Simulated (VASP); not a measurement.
# P2Pd (C2/c) in VASP: single point with PBE

Aim: the single point of P2Pd with PBE.

All numbers are computed with VASP 6.6.1; they aren't measurements. Logs are shortened: lines on timing, memory, paths and dates and some standing lists are left out, and cuts for length are marked.

## 1. The crystal as given

It takes space group C2/c (No. 15, monoclinic). Conventional cell: a = 6.943 Å, b = 5.892 Å, c = 5.911 Å, α = 90.00°, β = 121.75°, γ = 90.00°. P (site symmetry 1) is surrounded by 2 P at 2.23 to 2.24 Å and 2 Pd at 2.36 Å. Pd (site symmetry -1) is surrounded by 4 P at 2.36 Å.

The cell comes from a database or a generator and needn't be the stable form of this composition.

## 2. Single point, PBE

INCAR

```
SYSTEM = P2Pd
PREC = Accurate ; ENCUT = 520
EDIFF = 1E-6 ; ISMEAR = 0
SIGMA = 0.02 ; LREAL = .FALSE.
LASPH = .TRUE. ; NELM = 100
ALGO = Fast ; ISIF = 2
LWAVE = .FALSE. ; LCHARG = .FALSE.
GGA = PE ; NBANDS = 29
```

KPOINTS

```
Automatic mesh
0
G
  8 8 6
  0 0 0
```

POSCAR

```
P2Pd
1.0
    3.4715420768     -2.9461862721      0.0015134953
    3.4715420768      2.9461862721      0.0015134953
   -3.1123764177      0.0000000000      5.0248220988
P Pd
4 2
Direct
    0.0622905591      0.3098382630      0.3334457727
    0.6901617370      0.9377094409      0.1665542273
    0.3098382630      0.0622905591      0.8334457727
    0.9377094409      0.6901617370      0.6665542273
    0.5000000000      0.0000000000      0.5000000000
    0.0000000000      0.5000000000      0.0000000000
```

Potentials or basis: VASP PAW PBE potentials, release 64 (P, Pd).

Run with:

```console
> cat potpaw_PBE.64/P/POTCAR potpaw_PBE.64/Pd/POTCAR > POTCAR
> mpirun -np 1 vasp_std > vasp.out
```

OUTCAR:

```text
SYSTEM = P2Pd
   PREC = Accurate
   ENCUT = 520
   EDIFF = 1E-6
   ISMEAR = 0
   LREAL = .FALSE.
   LASPH = .TRUE.
   NELM = 100
   ISIF = 2
   GGA = PE

 ion  position               nearest neighbor table
   1  0.062  0.310  0.333-   2 2.23   4 2.24   6 2.36   5 2.36
   2  0.690  0.938  0.167-   1 2.23   3 2.24   5 2.36   6 2.36
   3  0.310  0.062  0.833-   4 2.23   2 2.24   5 2.36   6 2.36
   4  0.938  0.690  0.667-   3 2.23   1 2.24   6 2.36   5 2.36
   5  0.500  0.000  0.500-   2 2.36   3 2.36   1 2.36   4 2.36   6 3.16   6 3.16
   6  0.000  0.500  0.000-   1 2.36   4 2.36   3 2.36   2 2.36   5 3.16   5 3.16

  LATTYP: Found a base centered monoclinic cell.
 ALAT       =     6.9430848134
 B/A-ratio  =     0.8486678044
 C/A-ratio  =     0.8512995505
 COS(beta)  =    -0.5262006854

  Lattice vectors:

 A1 = (   3.4715420768,  -2.9461862721,   0.0015134953)
 A2 = (   3.4715420768,   2.9461862721,   0.0015134953)
 A3 = (  -3.1123764177,   0.0000000000,   5.0248220988)

Analysis of symmetry for initial positions (statically):
=====================================================================
 Subroutine PRICEL returns:
 Original cell was already a primitive cell.

 Routine SETGRP: Setting up the symmetry group for a
 base centered monoclinic supercell.

 Subroutine GETGRP returns: Found  4 space group operations
 (whereof  2 operations were pure point group operations)
 out of a pool of  4 trial point group operations.

The static configuration has the point symmetry S_2 .
 The point group associated with its full space group is C_2h.

Analysis of symmetry for dynamics (positions and initial velocities):
=====================================================================
 Subroutine PRICEL returns:
 Original cell was already a primitive cell.

 Routine SETGRP: Setting up the symmetry group for a
 base centered monoclinic supercell.

 Subroutine GETGRP returns: Found  4 space group operations
 (whereof  2 operations were pure point group operations)
 out of a pool of  4 trial point group operations.

The dynamic configuration has the point symmetry S_2 .
 The point group associated with its full space group is C_2h.

 Subroutine INISYM returns: Found  4 space group operations
 (whereof  2 operations are pure point group operations),
 and found     1 'primitive' translations

----------------------------------------------------------------------------------------

                                     Primitive cell

  volume of cell :     102.8136

  direct lattice vectors                    reciprocal lattice vectors
     3.471542077 -2.946186272  0.001513495     0.143989329 -0.169710926  0.089187037
     3.471542077  2.946186272  0.001513495     0.143989329  0.169710926  0.089187037
    -3.112376418  0.000000000  5.024822099    -0.000086740  0.000000000  0.198958294

  length of vectors
     4.553198901  4.553198901  5.910644981     0.239768749  0.239768749  0.198958313

  position of ions in fractional coordinates (direct lattice)
     0.062290559  0.309838263  0.333445773
     0.690161737  0.937709441  0.166554227
     0.309838263  0.062290559  0.833445773
     0.937709441  0.690161737  0.666554227
     0.500000000  1.000000000  0.500000000
     0.000000000  0.500000000  0.000000000

  ion indices of the primitive-cell ions
   primitive index   ion index
                 1           1
                 2           2
                 3           3
                 4           4
                 5           5
                 6           6

----------------------------------------------------------------------------------------

 KPOINTS: Automatic mesh

Automatic generation of k-mesh.
 Grid dimensions read from file:
 generate k-points for:    8    8    6

 Generating k-lattice:

  Cartesian coordinates                     Fractional coordinates (reciprocal lattice)
     0.017998666 -0.021213866  0.011148380     0.125000000  0.000000000 -0.000000000
     0.017998666  0.021213866  0.011148380     0.000000000  0.125000000 -0.000000000
    -0.000014457  0.000000000  0.033159716     0.000000000  0.000000000  0.166666667

  Length of vectors
     0.029971094  0.029971094  0.033159719

  Shift w.r.t. Gamma in fractional coordinates (k-lattice)
     0.000000000  0.000000000  0.000000000

 Subroutine IBZKPT returns following result:
 ===========================================

 Found    114 irreducible k-points:

 Following reciprocal coordinates:
            Coordinates               Weight
  0.000000  0.000000  0.000000      1.000000
  0.125000 -0.000000  0.000000      4.000000
  0.250000 -0.000000  0.000000      4.000000
  0.375000 -0.000000 -0.000000      4.000000
  0.500000 -0.000000  0.000000      2.000000
  0.125000  0.125000  0.000000      2.000000
[... 16 lines left out ...]
  0.125000 -0.000000  0.166667      4.000000
  0.250000  0.000000  0.166667      4.000000
 [... further k-points ...]
   k-points           NKPTS =    114   k-points in BZ     NKDIM =    114   number of bands    NBANDS=     29
   number of dos      NEDOS =    301   number of ions     NIONS =      6
   total plane-waves  NPLWV =  62208
   dimension x,y,z NGX =    36 NGY =   36 NGZ =   48
   dimension x,y,z NGXF=    72 NGYF=   72 NGZF=   96
   ions per type =               4   2
   NGX,Y,Z   is equivalent  to a cutoff of  13.14, 13.14, 13.50 a.u.
   NGXF,Y,Z  is equivalent  to a cutoff of  26.29, 26.29, 27.00 a.u.
 SYSTEM =  P2Pd
   PREC   = accura    normal or accurate (medium, high low for compatibility)
   ISTART =      0    job   : 0-new  1-cont  2-samecut
   ICHARG =      2    charge: 1-file 2-atom 10-const
   ISPIN  =      1    spin polarized calculation?
   LNONCOLLINEAR =      F non collinear calculations
   LSORBIT =      F    spin-orbit coupling
   LASPH  =      T    aspherical Exc in radial PAW
   ENCUT  =  520.0 eV  38.22 Ry    6.18 a.u.   8.47  8.47 10.99*2*pi/ulx,y,z
   NELM   =    100;   NELMIN=  2; NELMDL= -5     # of ELM steps
   EDIFF  = 0.1E-05   stopping-criterion for ELM
   LREAL  =      F    real-space projection
   EDIFFG = 0.1E-04   stopping-criterion for IOM
   NSW    =      0    number of steps for IOM
   IBRION =     -1    ionic relax: 0-MD 1-quasi-New 2-CG
   NFREE  =      0    steps in history (QN), initial steepest desc. (CG)
   ISIF   =      2    stress and relaxation
   ISYM   =      2    0-nonsym 1-usesym 2-fastsym
   POTIM  = 0.5000    time-step for ionic-motion
   TEBEG  =    0.0;   TEEND  =   0.0 temperature during run
   PSTRESS=    0.0 pullay stress
   NELECT =      40.0000    total number of electrons
   NUPDOWN=      -1.0000    fix difference up-down
   EMIN   =  10.00;   EMAX   =-10.00  energy-range for DOS
   EFERMI =   0.00;   METHOD = LEGACY
   ISMEAR =     0;   SIGMA  =   0.02  broadening in eV -4-tet -1-fermi 0-gaus
   EFERMI_NEDOS =   21; number of points for ismear=-14 and -15
   IALGO  =     68    algorithm
   IMIX   =      4    mixing-type and parameters
     AMIX     =   0.40;   BMIX     =  1.00
     AMIX_MAG =   1.60;   BMIX_MAG =  1.00
  volume/ion in A,a.u.               =      17.14       115.64
  Fermi-wavevector in a.u.,A,eV,Ry     =   1.195119  2.258448 19.433343  1.428310
  Thomas-Fermi vector in A             =   2.331093
   LORBIT       =      0    0 simple, 1 ext, 2 COOP (PROOUT), +10 PAW based schemes
   GGA     = PE    functional components
   LHFCALC =     F    Hartree Fock is set to
   AEXX    =    0.0000 exact exchange contribution
   IVDW    =     0    specifies the selected vdW correction
   LEPSILON=     F    determine dielectric tensor
   LRPA    =     F    only Hartree local field effects (RPA)
 non-spin polarized calculation
 RMM-DIIS sequential band-by-band and
 Gauss-broadening in eV      SIGMA  =   0.02
  energy-cutoff  :      520.00
  volume of cell :      102.81
 maximum number of plane-waves:      2787
 NGX is ok and might be reduce to    36
   NGX = 17   NGY = 17   NGZ = 21

 number of electron      40.0000003 magnetization

 Free energy of the ion-electron system (eV)
  ---------------------------------------------------
  ext. energy  EPLUGINS =         0.00000000
  ---------------------------------------------------
  free energy    TOTEN  =       -34.69118441 eV

  energy without entropy =      -34.69118441  energy(sigma->0) =      -34.69118441

 E-fermi :   7.6047     XC(G=0): -10.9048

 val. band max:        7.4639190840   @ k =  -0.2500   0.1250   0.1667
 cond. band min:       7.9131922949   @ k =   0.2500   0.2500   0.3333
 fundamental gap:      0.4492732109
 Fermi energy:         7.6047098917

 k-point     1 :       0.0000    0.0000    0.0000
  band No.  band energies     occupation
      1      -6.7888      2.00000
      2      -3.0953      2.00000
      3      -3.0834      2.00000
      4       0.3091      2.00000
      5       0.9785      2.00000
      6       1.6527      2.00000
[... 21 lines left out ...]
     28      14.3265      0.00000
     29      14.5643      0.00000

 k-point     2 :       0.1250   -0.0000    0.0000
  band No.  band energies     occupation
      1      -6.6932      2.00000
      2      -3.6661      2.00000
      3      -2.5289      2.00000
      4      -0.0852      2.00000
      5       1.0273      2.00000
      6       1.8246      2.00000
[... 21 lines left out ...]
     28      13.7675      0.00000
     29      14.5757      0.00000

 k-point     3 :       0.2500   -0.0000    0.0000
  band No.  band energies     occupation
      1      -6.4186      2.00000
      2      -4.2230      2.00000
      3      -2.0838      2.00000
      4      -0.7215      2.00000
      5       0.9911      2.00000
      6       2.1362      2.00000
[... 21 lines left out ...]
     28      13.8241      0.00000
     29      14.0738      0.00000

 k-point     4 :       0.3750   -0.0000   -0.0000
  band No.  band energies     occupation
      1      -6.0128      2.00000
      2      -4.7537      2.00000
      3      -1.9329      2.00000
      4      -1.0789      2.00000
      5       0.9162      2.00000
      6       2.3766      2.00000
[... 21 lines left out ...]
     28      13.5364      0.00000
     29      14.8028      0.00000

 k-point     5 :       0.5000   -0.0000    0.0000
  band No.  band energies     occupation
      1      -5.6985      2.00000
      2      -5.0997      2.00000
      3      -1.9785      2.00000
      4      -1.1169      2.00000
      5       0.8815      2.00000
      6       2.4557      2.00000
[... 21 lines left out ...]
     28      13.2297      0.00000
     29      15.1069      0.00000
[... 510 lines left out ...]
     28      14.5155      0.00000
     29      14.5750      0.00000

 k-point    22 :       0.0000    0.0000    0.1667
  band No.  band energies     occupation
      1      -6.6592      2.00000
      2      -3.9817      2.00000
      3      -2.3235      2.00000
      4       0.0272      2.00000
      5       1.2586      2.00000
      6       1.7359      2.00000
[... 21 lines left out ...]
     28      13.8988      0.00000
     29      14.1297      0.00000

 k-point    23 :       0.1250   -0.0000    0.1667
  band No.  band energies     occupation
      1      -6.4685      2.00000
      2      -4.4537      2.00000
      3      -1.8480      2.00000
      4      -0.4699      2.00000
      5       1.2271      2.00000
      6       1.9860      2.00000
[... 21 lines left out ...]
     28      13.8298      0.00000
     29      14.2679      0.00000

 k-point    24 :       0.2500    0.0000    0.1667
  band No.  band energies     occupation
      1      -6.1104      2.00000
      2      -4.8539      2.00000
      3      -1.6944      2.00000
      4      -1.0253      2.00000
      5       1.1385      2.00000
      6       2.3634      2.00000
[... 21 lines left out ...]
     28      13.5064      0.00000
     29      14.4165      0.00000

 [... further k-points ...]

------------------------ aborting loop because EDIFF is reached ----------------------------------------

  FORCE on cell =-STRESS in cart. coord.  units (eV):
  Direction    XX          YY          ZZ          XY          YZ          ZX
  --------------------------------------------------------------------------------------
  -------------------------------------------------------------------------------------
  Total       -0.1527504     -0.1339657     -0.1173344      0.0000000      0.0000000     -0.0295460
  in kB       -2.3803578     -2.0876308     -1.8284588      0.0000000      0.0000000     -0.4604242
  external PRESSURE =      -2.0988158 kB  Pullay stress =       0.0000000 kB

 VOLUME and BASIS-vectors are now :
 -----------------------------------------------------------------------------
  energy-cutoff  :      520.00
  volume of cell :      102.81
      direct lattice vectors                 reciprocal lattice vectors
     3.471542077 -2.946186272  0.001513495     0.143989329 -0.169710926  0.089187037
     3.471542077  2.946186272  0.001513495     0.143989329  0.169710926  0.089187037
    -3.112376418  0.000000000  5.024822099    -0.000086740  0.000000000  0.198958294

 POSITION                                       TOTAL-FORCE (eV/Angst)
 -----------------------------------------------------------------------------------
      0.25405      0.72932      1.67607        -0.027490      0.016092      0.007379
      5.13284      0.72932      0.83937         0.027490      0.016092     -0.007379
     -1.30214     -0.72932      4.18848        -0.027490     -0.016092      0.007379
      3.57666     -0.72932      3.35178         0.027490     -0.016092     -0.007379
      0.17958     -1.47309      2.51317        -0.000000     -0.000000     -0.000000
      1.73577      1.47309      0.00076        -0.000000     -0.000000     -0.000000
 -----------------------------------------------------------------------------------
    total drift:                                0.000000      0.000000      0.000000

  FREE ENERGIE OF THE ION-ELECTRON SYSTEM (eV)
  ---------------------------------------------------
  free  energy   TOTEN  =       -34.6911844071 eV

  energy  without entropy=      -34.6911844071  energy(sigma->0) =      -34.69118441
```

Wall time 4.1 min (1 thread of Intel Xeon Platinum 8488C (Sapphire Rapids), shared host); peak memory 0.42 GiB.

Results:

```
Free energy            : -34.6912 eV
Pressure               : -0.2 GPa
Largest force          : 0.033 eV/Å
Band gap on the k mesh : 0.45 eV, indirect (least direct gap 0.86 eV)
```

Forces in eV/Å, atoms in the order of the input:
```
P   -0.027  0.016  0.007
P    0.027  0.016 -0.007
P   -0.027 -0.016  0.007
P    0.027 -0.016 -0.007
Pd   0.000  0.000  0.000
Pd   0.000  0.000  0.000
```
